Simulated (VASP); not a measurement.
# Al₂Pt, density of states: which settings are enough?

Al₂Pt, Fm-3m (no. 225), 3 atoms in the cell. PBE; PAW potentials Pt, Al (PBE set). VASP 6.6.1.

Wanted: density of states by 0.5 eV bins within 4 %; centre of the states within 12 eV below the valence top within 0.01 eV; states at the Fermi level within 4 %.

What the run is for: density of states; Accuracy asked: tight; k mesh of the density: 9 × 9 × 9.

Centre of the states within 12 eV below the valence top: counted from the Fermi level.

POSCAR:
```
Al2Pt
1.0
    0.0000000000      2.9550000000      2.9550000000
    2.9550000000      0.0000000000      2.9550000000
    2.9550000000      2.9550000000      0.0000000000
Pt Al
1 2
Direct
    0.0000000000      0.0000000000      0.0000000000
    0.7500000000      0.7500000000      0.7500000000
    0.2500000000      0.2500000000      0.2500000000
```

The series start from Plane-wave cutoff (eV): 280; k-point mesh: 11 × 11 × 11; Energy points (NEDOS): 2001; Occupations for the DOS: ISMEAR=-5; Electronic threshold (eV): 1e-6; Precision mode (PREC): Accurate. Each series keeps the choices made before it, and each single choice may use up half of a tolerance. Times cover all steps of a run.

## Plane-wave cutoff (eV)

| Plane-wave cutoff (eV) | Density of states by 0.5 eV bins, largest deviation against the largest value | Centre of the states within 12 eV below the valence top (eV) | States at the Fermi level (states/eV/atom) | Time (s) |
|---|---|---|---|---|
| 190 | 6.6 % | -4.292 | 0.4005 | 11 |
| 240 | 0.52 % | -4.271 | 0.4032 | 12 |
| 280 | 1.1 % | -4.270 | 0.4035 | 13 |
| 310 | 5 % | -4.266 | 0.4034 | 14 |
| 380 | 0.015 % | -4.271 | 0.4033 | 25 |
| 480 (reference) | 0 % | -4.271 | 0.4033 | 36 |

Chosen: 380, the loosest value from which every tighter one stays within half of the tolerance.

## k-point mesh

| k-point mesh | Density of states by 0.5 eV bins, largest deviation against the largest value | Centre of the states within 12 eV below the valence top (eV) | States at the Fermi level (states/eV/atom) | Time (s) |
|---|---|---|---|---|
| 5 × 5 × 5 | 17 % | -4.260 | 0.4816 | 16 |
| 6 × 6 × 6 | 12 % | -4.265 | 0.4335 | 17 |
| 7 × 7 × 7 | 8 % | -4.268 | 0.4267 | 20 |
| 9 × 9 × 9 | 7.3 % | -4.271 | 0.4107 | 21 |
| 11 × 11 × 11 | 4.1 % | -4.271 | 0.4033 | 25 |
| 13 × 13 × 13 | 2.1 % | -4.274 | 0.407 | 29 |
| 16 × 16 × 16 | 1.4 % | -4.273 | 0.4041 | 43 |
| 19 × 19 × 19 (reference) | 0 % | -4.274 | 0.4015 | 56 |

Chosen: 16 × 16 × 16.

## Energy points (NEDOS)

| Energy points (NEDOS) | Density of states by 0.5 eV bins, largest deviation against the largest value | Centre of the states within 12 eV below the valence top (eV) | States at the Fermi level (states/eV/atom) | Time (s) |
|---|---|---|---|---|
| 301 | 7.8 % | -4.314 | 0.4044 | 43 |
| 501 | 3.4 % | -4.283 | 0.4032 | 44 |
| 1001 | 0.51 % | -4.276 | 0.4038 | 40 |
| 2001 | 0.46 % | -4.273 | 0.4041 | 43 |
| 4001 (reference) | 0 % | -4.273 | 0.4039 | 42 |

Chosen: 1001.

## Occupations for the DOS

| Occupations for the DOS | Density of states by 0.5 eV bins, largest deviation against the largest value | Centre of the states within 12 eV below the valence top (eV) | States at the Fermi level (states/eV/atom) | Time (s) |
|---|---|---|---|---|
| ISMEAR=-5 | 0 % | -4.276 | 0.4038 | 40 |
| ISMEAR=-4 | 0 % | -4.276 | 0.4038 | 45 |
| ISMEAR=0 SIGMA=0.05 | 5.1 % | -4.281 | 0.4123 | 44 |
| ISMEAR=0 SIGMA=0.1 | 6.7 % | -4.274 | 0.3703 | 51 |
| ISMEAR=-15 SIGMA=0.025 | 0.025 % | -4.276 | 0.4038 | 47 |
| ISMEAR=1 SIGMA=0.1 | 5.1 % | -4.278 | 0.3818 | 45 |

Chosen: ISMEAR=-5; no other choice that stays within half of the tolerance saves 30 % of the time.

## Electronic threshold (eV)

| Electronic threshold (eV) | Density of states by 0.5 eV bins, largest deviation against the largest value | Centre of the states within 12 eV below the valence top (eV) | States at the Fermi level (states/eV/atom) | Time (s) |
|---|---|---|---|---|
| 0.001 | 0.94 % | -4.273 | 0.404 | 33 |
| 0.0001 | 0.061 % | -4.276 | 0.4038 | 38 |
| 1e-5 | 0.061 % | -4.276 | 0.4038 | 36 |
| 1e-6 (reference) | 0 % | -4.276 | 0.4038 | 40 |

Chosen: 0.001.

## Precision mode (PREC)

| Precision mode (PREC) | Density of states by 0.5 eV bins, largest deviation against the largest value | Centre of the states within 12 eV below the valence top (eV) | States at the Fermi level (states/eV/atom) | Time (s) |
|---|---|---|---|---|
| Normal | 0.0051 % | -4.273 | 0.404 | 20 |
| Accurate (reference) | 0 % | -4.273 | 0.404 | 33 |

Chosen: Normal.

## All choices together

| Input | Density of states by 0.5 eV bins, largest deviation against the largest value | Centre of the states within 12 eV below the valence top (eV) | States at the Fermi level (states/eV/atom) | Time (s) |
|---|---|---|---|---|
| the program's defaults but for cutoff and precision (naive) | 82 % | -4.072 | 0.972 | 7.7 |
| chosen settings | 1 % | -4.273 | 0.404 | 20 |
| reference settings throughout | 0 % | -4.275 | 0.4017 | 76 |

The tolerance is met.

## The input

INCAR.step1:
```
ALGO = Normal ; EDIFF = 0.001
ENCUT = 380 ; GGA = PE
GGA_COMPAT = F ; ISMEAR = 1
LASPH = T ; LCHARG = T
LMAXMIX = 4 ; LREAL = F
LWAVE = F ; NBANDS = 26
NELM = 120 ; PREC = Normal
SIGMA = 0.1
```

INCAR.step2, as INCAR.step1 but for:
```
- ISMEAR = 1
- LCHARG = T
- SIGMA = 0.1
+ EMAX = 16.0002
+ EMIN = -8.9998
+ ICHARG = 11
+ ISMEAR = -5
+ LCHARG = F
+ LORBIT = 11
+ NEDOS = 1001
```

KPOINTS.step1:
```
k-points
0
Gamma
  9 9 9
```

KPOINTS.step2:
```
Automatic mesh
0
Gamma
  16 16 16
  0 0 0
```

Commands (each step's output is kept before the next begins):
```
cat potpaw_PBE.64/Pt/POTCAR potpaw_PBE.64/Al/POTCAR > POTCAR
cp INCAR.step1 INCAR
cp KPOINTS.step1 KPOINTS
mpirun -np 1 vasp_std > vasp.out
cp INCAR.step2 INCAR
cp KPOINTS.step2 KPOINTS
mpirun -np 1 vasp_std > vasp.out
```

Limits: Spin-orbit coupling is off, though it shifts bands of the heavy elements by a tenth of an eV or more.

The chosen input took VASP 6.6.1 20 s on 1 core (Intel Xeon 6975P-C (Granite Rapids)), a shared host.

## An input that fails: broad smearing on a coarse energy grid

It runs to its end, but against the unchanged starting input it is off by 25 % in the density of states by 0.5 eV bins, 0.013 eV in the centre of the states within 12 eV below the valence top, 0.2 % in the states at the Fermi level.

Changes against the starting input:
```
(step 2)
- ISMEAR = -5
- NELM = 120
- NEDOS = 2001
+ ISMEAR = 0
+ NELM = 64
+ NEDOS = 301
+ SIGMA = 0.5
```
